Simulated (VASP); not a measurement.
# Mn3Sn: the relaxed cell at several levels, part 4 of 4

Aim: relax Mn3Sn at several levels and hold each cell against experiment. The start is a cell from a database of measured crystal structures.

VASP 6.6.1, plane waves and PAW; the level of theory is named at each step.

Still holding for the runs below: The k-mesh is coarse for a metal.

So far. Step 5 (Relaxation with r2SCAN): It ends at 16.79 Å³/atom, +6.5 % from the start, with 0.04 GPa left. The conventional cell has a = 5.809 and c = 4.595 Å. The largest moment is 3.80 μB. Step 6 (Relaxation with PBE + D3(BJ)): It ends at 13.45 Å³/atom, -14.7 % from the start, with 0.04 GPa left. The conventional cell has a = 5.389 and c = 4.279 Å. The largest moment is 1.71 μB. That is far more than a functional's usual error. Against plain PBE, the dispersion term moves a by -3.5 % and c by -4.7 %.

## (7) Relaxation with r2SCAN + rVV10

This step: r2SCAN with rVV10, spin-polarised from a ferromagnetic start; plane waves and PAW (Mn_pv, Sn_d) (VASP 6.6.1).

LUSE_VDW switches on a nonlocal correlation term for dispersion.

Contents of INCAR:

```
SYSTEM = Mn3Sn
PREC = Accurate
ENCUT = 520
EDIFF = 1E-06
NELM = 100
ISMEAR = -1
SIGMA = 0.05
LREAL = .FALSE.
ALGO = Normal
METAGGA = R2SCAN
LUSE_VDW = .TRUE.
IVDW_NL = 2
BPARAM = 11.95
CPARAM = 0.0093
LASPH = .TRUE.
NBANDS = 83
ISPIN = 2
MAGMOM = 4 4 4 4 4 4 0 0
LMAXMIX = 4
LORBIT = 11
LWAVE = .FALSE.
LCHARG = .FALSE.
KPAR = 8
IBRION = 2
NSW = 60
ISIF = 3
EDIFFG = -0.01
```

Contents of POSCAR:

```
Mn3Sn
1.0
    5.6700000000      0.0000000000      0.0000000000
   -2.8350000000      4.9103640395      0.0000000000
    0.0000000000      0.0000000000      4.5300000000
Mn Sn
6 2
Direct
    0.8330000000      0.6660000000      0.2500000000
    0.1670000000      0.8330000000      0.7500000000
    0.3340000000      0.1670000000      0.2500000000
    0.1670000000      0.3340000000      0.7500000000
    0.8330000000      0.1670000000      0.2500000000
    0.6660000000      0.8330000000      0.7500000000
    0.3333333333      0.6666666667      0.2500000000
    0.6666666667      0.3333333333      0.7500000000
```

Contents of KPOINTS:

```
Automatic mesh
0
Gamma
5 5 5
0 0 0
```

PAW data sets: Mn_pv and Sn_d (PBE family, release 64).

The run is started by

```bash
$ mpirun -np 8 vasp_std
```

What it wrote:

```text
[banner, memory and clock lines left out]
running    8 mpi-ranks, on    1 nodes
[...]
[... a notice as in an earlier step ...]

|                                                                             |
|               ----> ADVICE to this user running VASP <----                  |
|                                                                             |
|     You have switched on vdW-DFT.                                           |
|     This routine was written and supplied by Jiri Klimes. We recommend      |
|     that you carefully read and cite the following publications:            |
|       J. Klimes, D.R. Bowler, A. Michelides                                 |
|          J. Phys.: Cond Matt. 22 022201 (2010)                              |
|       J. Klimes, D.R. Bowler, A. Michelides                                 |
|          Phys. Rev. B. 83, 195131 (2011)                                    |
|     and references therein.                                                 |
[...]
Total rVV10 correction in eV:      2.6321368   109.4325306
Total rVV10 correction in eV:      2.6321369   109.4325306
Total rVV10 correction in eV:      2.6321369   109.4325306
Total rVV10 correction in eV:      2.6321369   109.4325306
Total rVV10 correction in eV:      2.6321369   109.4325306
Total rVV10 correction in eV:      2.6321369   109.4325306
Total rVV10 correction in eV:      2.6321369   109.4325306
Total rVV10 correction in eV:      2.6321369   109.4325306
Total rVV10 correction in eV:      2.6321369   109.4325306
   1 F= -.13585448E+03 E0= -.13582925E+03  d E =-.135854E+03  mag=    21.4411
[... from here on, the cycles between the ionic steps are left out ...]
   2 F= -.13589837E+03 E0= -.13587011E+03  d E =-.438871E-01  mag=    21.8223
   3 F= -.13589867E+03 E0= -.13586973E+03  d E =-.441860E-01  mag=    21.8687
   4 F= -.13590472E+03 E0= -.13587717E+03  d E =-.604919E-02  mag=    21.7924
   5 F= -.13590630E+03 E0= -.13587947E+03  d E =-.762892E-02  mag=    21.7431
   6 F= -.13590632E+03 E0= -.13587958E+03  d E =-.765441E-02  mag=    21.7361
   7 F= -.13590674E+03 E0= -.13587933E+03  d E =-.415690E-03  mag=    21.7872
   8 F= -.13590691E+03 E0= -.13587893E+03  d E =-.584441E-03  mag=    21.8305
[...]
reached required accuracy - stopping structural energy minimisation
```

Run time: 16 min. Hardware: 8 MPI ranks of Intel Xeon 6975P-C (Granite Rapids), shared host; peak memory 5.7 GiB; 2.1 h of CPU time.

OUTCAR, selected parts (step 7):

```text
  Total        0.0222488      0.0222488     -0.0533244      0.0000000     -0.0000000      0.0000000
  in kB        0.2764659      0.2764659     -0.6626143      0.0000000     -0.0000000      0.0000000
  external PRESSURE =      -0.0365608 kB  Pullay stress =       0.0000000 kB

 POSITION                                       TOTAL-FORCE (eV/Angst)
 -----------------------------------------------------------------------------------
      2.85140      3.32559      1.14448         0.000000     -0.002807     -0.000000
     -1.45434      4.13218      3.43344         0.002431     -0.001403     -0.000000
      1.39706      0.80659      1.14448         0.002431      0.001403      0.000000
      0.00000      1.61319      3.43344        -0.000000      0.002807      0.000000
      4.30575      0.80659      1.14448        -0.002431      0.001403      0.000000
      1.45434      4.13218      3.43344        -0.002431     -0.001403     -0.000000
     -0.00000      3.29252      1.14448        -0.000000     -0.000000      0.000000
      2.85140      1.64626      3.43344         0.000000     -0.000000     -0.000000
 -----------------------------------------------------------------------------------
    total drift:                               -0.000000      0.000000      0.000000

  FREE ENERGIE OF THE ION-ELECTRON SYSTEM (eV)
  ---------------------------------------------------
  free  energy   TOTEN  =      -135.9069080324 eV

  energy  without entropy=     -135.8509575519  energy(sigma->0) =     -135.87893279

 magnetization (x)
# of ion       s       p       d       tot
------------------------------------------
    1        0.003   0.011   3.638   3.652
    2        0.003   0.011   3.638   3.652
    3        0.003   0.011   3.638   3.652
    4        0.003   0.011   3.638   3.652
    5        0.003   0.011   3.638   3.652
    6        0.003   0.011   3.638   3.652
    7       -0.017  -0.221  -0.001  -0.238
    8       -0.017  -0.221  -0.001  -0.238
--------------------------------------------------
tot         -0.012  -0.377  21.826  21.437

[... 2 parts as in an earlier step ...]

[... 2 further parts left out ...]
[key lines of the parts left out:]
E-fermi :   8.9726
```

It ends at 16.12 Å³/atom, +2.2 % from the start, with 0.00 GPa left. The conventional cell has a = 5.703 and c = 4.578 Å. The largest moment is 3.65 μB. Against plain r2SCAN, the dispersion term moves a by -1.8 % and c by -0.4 %.

## (8) Relaxation with vdW-DF-cx

This step: vdW-DF-cx, spin-polarised from a ferromagnetic start; plane waves and PAW (Mn_pv, Sn_d) (VASP 6.6.1).

vdW-DF-cx takes its exchange from the same plasmon model as its correlation.

INCAR, as its differences from that of step 7:

```diff
@@ -9,7 +9,5 @@
 ALGO = Normal
-METAGGA = R2SCAN
+GGA = CX
+AGGAC = 0
 LUSE_VDW = .TRUE.
-IVDW_NL = 2
-BPARAM = 11.95
-CPARAM = 0.0093
 LASPH = .TRUE.
```

POSCAR is that of step 7.

KPOINTS is that of step 7.

The run is started by

```bash
$ mpirun -np 8 vasp_std
```

What it wrote:

```text
[banner, memory and clock lines left out]
running    8 mpi-ranks, on    1 nodes
[...]
[... a notice as in an earlier step ...]

 [... a notice as in an earlier step ...]

 [... a notice as in an earlier step ...]

 LDA part: xc-table for (Slater+PW92), standard interpolation
 POSCAR, INCAR and KPOINTS ok, starting setup
[...]
entering main loop
       N       E                     dE             d eps       ncg     rms          rms(c)
DAV:   1     0.142970219317E+04    0.14297E+04   -0.53077E+04  5202   0.195E+03
DAV:   2     0.151375446416E+03   -0.12783E+04   -0.12058E+04  4980   0.571E+02
DAV:   3    -0.300696544565E+02   -0.18145E+03   -0.16848E+03  5063   0.198E+02
DAV:   4    -0.402594470027E+02   -0.10190E+02   -0.10095E+02  5452   0.487E+01
[...]
DAV:  12    -0.359657100037E+02   -0.39170E-04   -0.14156E-04  5702   0.581E-02    0.626E-02
DAV:  13    -0.359657174198E+02   -0.74161E-05   -0.16130E-05  5496   0.226E-02    0.123E-02
DAV:  14    -0.359657173331E+02    0.86617E-07   -0.33757E-06  4695   0.109E-02
   1 F= -.35965717E+02 E0= -.35944115E+02  d E =-.359657E+02  mag=    18.9219
[... from here on, the cycles between the ionic steps are left out ...]
   2 F= -.36574686E+02 E0= -.36537667E+02  d E =-.608969E+00  mag=    11.4347
   3 F= -.28292398E+02 E0= -.28231868E+02  d E =0.767332E+01  mag=    -0.0004
   5 F= -.34876207E+02 E0= -.34803210E+02  d E =0.108951E+01  mag=     0.0001
   7 F= -.35728257E+02 E0= -.35649352E+02  d E =0.237461E+00  mag=    -0.0005
   9 F= -.35924429E+02 E0= -.35847523E+02  d E =-.196173E+00  mag=    -0.0001
  11 F= -.35997288E+02 E0= -.35919072E+02  d E =-.608285E-01  mag=    -0.0001
  13 F= -.36106917E+02 E0= -.36025281E+02  d E =-.170457E+00  mag=    -0.0007
  15 F= -.36106754E+02 E0= -.36025112E+02  d E =-.170295E+00  mag=     0.0001
  17 F= -.36148449E+02 E0= -.36069057E+02  d E =-.416953E-01  mag=     0.0043
  19 F= -.36152540E+02 E0= -.36074230E+02  d E =-.457864E-01  mag=    -0.0000
  21 F= -.36153965E+02 E0= -.36076323E+02  d E =-.142424E-02  mag=    -0.0000
  23 F= -.36154036E+02 E0= -.36076388E+02  d E =-.717970E-04  mag=     0.0001
  24 F= -.36154165E+02 E0= -.36076533E+02  d E =-.199956E-03  mag=     0.0025
[...]
reached required accuracy - stopping structural energy minimisation
```

Run time: 35 min. Hardware: 8 MPI ranks; peak memory 6.5 GiB.

From OUTCAR (step 8):

```text
  Total       -0.0133435     -0.0133435     -0.0214758     -0.0000000      0.0000000      0.0000000
  in kB       -0.2062320     -0.2062320     -0.3319213     -0.0000000      0.0000000      0.0000000
  external PRESSURE =      -0.2481284 kB  Pullay stress =       0.0000000 kB

 POSITION                                       TOTAL-FORCE (eV/Angst)
 -----------------------------------------------------------------------------------
      2.69779      3.29690      1.02791        -0.000000      0.006559      0.000000
     -1.50630      3.98481      3.08374        -0.005680      0.003279      0.000000
      1.19149      0.68791      1.02791        -0.005680     -0.003279      0.000000
      0.00000      1.37581      3.08374         0.000000     -0.006559     -0.000000
      4.20409      0.68791      1.02791         0.005680     -0.003279     -0.000000
      1.50630      3.98481      3.08374         0.005680      0.003279     -0.000000
     -0.00000      3.11514      1.02791        -0.000000      0.000000     -0.000000
      2.69779      1.55757      3.08374         0.000000      0.000000      0.000000
 -----------------------------------------------------------------------------------
    total drift:                               -0.000000      0.000000      0.000000

  FREE ENERGIE OF THE ION-ELECTRON SYSTEM (eV)
  ---------------------------------------------------
  free  energy   TOTEN  =       -36.1541645644 eV

  energy  without entropy=      -35.9989023340  energy(sigma->0) =      -36.07653345

 magnetization (x)
# of ion       s       p       d       tot
------------------------------------------
    1       -0.000   0.000   0.000   0.000
    2       -0.000   0.000   0.000   0.000
    3       -0.000   0.000   0.000   0.000
    4       -0.000   0.000   0.000   0.000
    5       -0.000   0.000   0.000   0.000
    6       -0.000   0.000   0.000   0.000
    7       -0.000  -0.000   0.000  -0.000
    8       -0.000  -0.000   0.000  -0.000
--------------------------------------------------
tot         -0.000  -0.000   0.003   0.003

[... 2 parts as in an earlier step ...]

[... 2 further parts left out ...]
[key lines of the parts left out:]
E-fermi :  11.2657
```

It ends at 12.96 Å³/atom, -17.8 % from the start, with -0.02 GPa left. The conventional cell has a = 5.396 and c = 4.112 Å. The moments are lost on the way, which shrinks a magnet's cell; a magnetic solution may have been missed. That is far more than a functional's usual error.

## (9) Relaxation with AM05

This step: AM05, spin-polarised from a ferromagnetic start; plane waves and PAW (Mn_pv, Sn_d) (VASP 6.6.1).

AM05 is built from the electron gas and the surface model, and does well on lattice constants.

INCAR, as its differences from that of step 8:

```diff
@@ -9,6 +9,3 @@
 ALGO = Normal
-GGA = CX
-AGGAC = 0
-LUSE_VDW = .TRUE.
-LASPH = .TRUE.
+GGA = AM
 NBANDS = 83
@@ -16,2 +13,3 @@
 MAGMOM = 4 4 4 4 4 4 0 0
+LASPH = .TRUE.
 LMAXMIX = 4
```

POSCAR is that of step 8.

KPOINTS is that of step 8.

The run is started by

```bash
$ mpirun -np 8 vasp_std
```

What it wrote:

```text
[... set-up lines as in an earlier step ...]
 entering main loop
       N       E                     dE             d eps       ncg     rms          rms(c)
DAV:   1     0.140349843360E+04    0.14035E+04   -0.52995E+04  5202   0.195E+03
DAV:   2     0.124339819063E+03   -0.12792E+04   -0.12062E+04  4980   0.571E+02
DAV:   3    -0.573259809487E+02   -0.18167E+03   -0.16880E+03  5049   0.198E+02
DAV:   4    -0.675082159460E+02   -0.10182E+02   -0.10087E+02  5449   0.488E+01
[...]
DAV:  12    -0.625064107909E+02   -0.30283E-04   -0.15385E-04  5374   0.589E-02    0.629E-02
DAV:  13    -0.625064042313E+02    0.65596E-05   -0.11972E-05  5724   0.211E-02    0.128E-02
DAV:  14    -0.625064039402E+02    0.29111E-06   -0.28191E-06  4385   0.104E-02
   1 F= -.62506404E+02 E0= -.62485546E+02  d E =-.625064E+02  mag=    19.0843
[... from here on, the cycles between the ionic steps are left out ...]
   2 F= -.63026770E+02 E0= -.62981559E+02  d E =-.520366E+00  mag=    11.9388
   3 F= -.52860069E+02 E0= -.52800794E+02  d E =0.964634E+01  mag=     0.0003
   5 F= -.61167408E+02 E0= -.61096632E+02  d E =0.133900E+01  mag=     0.0003
   7 F= -.62226540E+02 E0= -.62148452E+02  d E =0.279864E+00  mag=    -0.0035
   9 F= -.62411908E+02 E0= -.62335440E+02  d E =-.185368E+00  mag=    -0.0001
  11 F= -.62547047E+02 E0= -.62467452E+02  d E =-.135139E+00  mag=    -0.0001
  13 F= -.62589672E+02 E0= -.62509159E+02  d E =-.335478E-01  mag=     0.0032
  15 F= -.62617411E+02 E0= -.62536701E+02  d E =-.612865E-01  mag=     0.0023
  17 F= -.62650936E+02 E0= -.62575146E+02  d E =-.335251E-01  mag=     0.0075
  19 F= -.62653463E+02 E0= -.62577271E+02  d E =-.215021E-02  mag=     0.0012
  21 F= -.62657111E+02 E0= -.62581158E+02  d E =-.579817E-02  mag=     0.0034
  23 F= -.62658589E+02 E0= -.62582073E+02  d E =-.147824E-02  mag=    -0.0015
  25 F= -.62658938E+02 E0= -.62582659E+02  d E =-.182733E-02  mag=     0.0007
  27 F= -.62659127E+02 E0= -.62582913E+02  d E =-.151600E-03  mag=    -0.0001
  28 F= -.62659265E+02 E0= -.62583291E+02  d E =-.289299E-03  mag=    -0.0041
[...]
reached required accuracy - stopping structural energy minimisation
```

The job ended after 12 min (8 MPI ranks; peak memory 3.9 GiB).

From OUTCAR (step 9):

```text
  Total        0.0224484      0.0224484      0.0066964     -0.0000000     -0.0000000      0.0000000
  in kB        0.3503801      0.3503801      0.1045197     -0.0000000     -0.0000000      0.0000000
  external PRESSURE =       0.2684266 kB  Pullay stress =       0.0000000 kB

 POSITION                                       TOTAL-FORCE (eV/Angst)
 -----------------------------------------------------------------------------------
      2.68710      3.28202      1.02598         0.000000     -0.006800      0.000000
     -1.49876      3.96811      3.07793         0.005889     -0.003400      0.000000
      1.18834      0.68609      1.02598         0.005889      0.003400     -0.000000
      0.00000      1.37218      3.07793        -0.000000      0.006800     -0.000000
      4.18587      0.68609      1.02598        -0.005889      0.003400     -0.000000
      1.49876      3.96811      3.07793        -0.005889     -0.003400      0.000000
     -0.00000      3.10280      1.02598         0.000000      0.000000      0.000000
      2.68710      1.55140      3.07793        -0.000000      0.000000     -0.000000
 -----------------------------------------------------------------------------------
    total drift:                               -0.000000      0.000000      0.000000

  FREE ENERGIE OF THE ION-ELECTRON SYSTEM (eV)
  ---------------------------------------------------
  free  energy   TOTEN  =       -62.6592649705 eV

  energy  without entropy=      -62.5073162493  energy(sigma->0) =      -62.58329061

 magnetization (x)
# of ion       s       p       d       tot
------------------------------------------
    1        0.000  -0.000  -0.002  -0.002
    2        0.000  -0.000  -0.002  -0.002
    3        0.000  -0.000  -0.002  -0.002
    4        0.000  -0.000  -0.002  -0.002
    5        0.000  -0.000  -0.002  -0.002
    6        0.000  -0.000  -0.002  -0.002
    7        0.000   0.000  -0.000   0.000
    8        0.000   0.000  -0.000   0.000
--------------------------------------------------
tot          0.000   0.000  -0.009  -0.009

[... 2 parts as in an earlier step ...]

[... 2 further parts left out ...]
[key lines of the parts left out:]
E-fermi :  11.3943
```

It ends at 12.83 Å³/atom, -18.6 % from the start, with 0.03 GPa left. The conventional cell has a = 5.374 and c = 4.104 Å. The moments are lost on the way, which shrinks a magnet's cell; a magnetic solution may have been missed. That is far more than a functional's usual error.

## (10) The cells as a table

This step: relaxed cells at several levels; plane waves and PAW (VASP 6.6.1).

This step runs nothing: it gathers the runs above.

Lengths are those of the conventional cell; cost is the wall time of each run, as given at its step, times its ranks, without the set-up around it. Results by level, by row:

```csv
level,volume (Å³/atom),change from the start (%),a (Å),c (Å),largest site moment (μB),cost (core minutes)
LDA,12.78,-18.9,5.325,4.164,1.327,47.3
PBEsol,12.91,-18.1,5.389,4.105,0,98
PBE,15.17,-3.8,5.585,4.492,3.004,30
r2SCAN,16.79,6.5,5.809,4.595,3.803,105
PBE + D3(BJ),13.45,-14.7,5.389,4.279,1.712,49.2
r2SCAN + rVV10,16.12,2.2,5.703,4.578,3.652,126
vdW-DF-cx,12.96,-17.8,5.396,4.112,0,278
AM05,12.83,-18.6,5.374,4.104,0.002,92.1
```

## (11) Summary of results

| Property | Result |
| --- | --- |
| volume, LDA | 12.78 Å³/atom |
| volume, PBEsol | 12.91 Å³/atom |
| volume, PBE | 15.17 Å³/atom |
| volume, r2SCAN | 16.79 Å³/atom |
| volume, PBE + D3(BJ) | 13.45 Å³/atom |
| volume, r2SCAN + rVV10 | 16.12 Å³/atom |
| volume, vdW-DF-cx | 12.96 Å³/atom |
| volume, AM05 | 12.83 Å³/atom |

What this shows: For Mn3Sn the levels give volumes between 12.78 Å³/atom (LDA) and 16.79 Å³/atom (r2SCAN), a spread of 31.3 %, while the cost of the finished runs spans a factor of 9.3. Against the volume of the start, a cell from experiment, r2SCAN + rVV10 comes nearest (+2.2 %) and LDA lies farthest (-18.9 %); thermal expansion is in that cell alone. The costs hold the number of ionic steps as well as the price of the functional. SCAN-type functionals tend to overstate the moments of itinerant magnets. PBE, r2SCAN and r2SCAN + rVV10 ended with a moment of the cell far from the others (18.2, 23.0 and 21.8 against about 9.2 μB), so in another magnetic state, which bears on the volume. Against the listed lengths the levels give a from -6.1 % to +2.5 % and c from -9.4 % to +1.4 %. PBEsol, vdW-DF-cx and AM05 ended without moments and the others with them, so the comparison mixes magnetic states. Adding D3(BJ) to PBE changes the volume by -11.3 % (a by -3.5 % and c by -4.7 %). Adding rVV10 to r2SCAN changes the volume by -4.0 % (a by -1.8 % and c by -0.4 %). Pairwise corrections of the D and TS kind ignore the screening in a metal, so they may overbind here. Within 0.02 Å all end in space group P6_3/mmc; the runs can't lower the symmetry of the start. The k-sampling is coarse for a metal, so the Fermi level, moments, pressures and the shape of the cell carry errors. Only the typed magnetic starts were tried, so the magnetic ground state may differ and with it the other results. Only ferromagnetic starts were used, while the crystal orders antiferromagnetically, so what depends on the order belongs to another state. The largest site moment differs between levels, from 0.00 μB (PBEsol) to 3.80 μB (r2SCAN); larger moments and larger volumes go together in magnets, so the two can't be judged apart. Each is a single relaxation on the plane waves of the start cell, so larger changes of volume carry a basis-set error that was not tested here. Zero-point and thermal expansion are not included.

[Lines on the potential files, build, host, timing and source positions are cut from VASP's logs without a mark.]

[Logs are printed without paths, hosts, clocks, repeated set-up lines and the standing remarks that a program may print on its own settings, such as how far it seeks lower states.]

[Hosts, paths, dates, database ids (printed as entryN), source tags and the programs' standing remarks are cut or masked in the printed files.]

[A measured line is paired with the nearest computed mode of its activity, which favours agreement.]

[In band tables of VASP the shares of atoms and orbitals are scaled to a sum of 1 inside the atoms' spheres.]
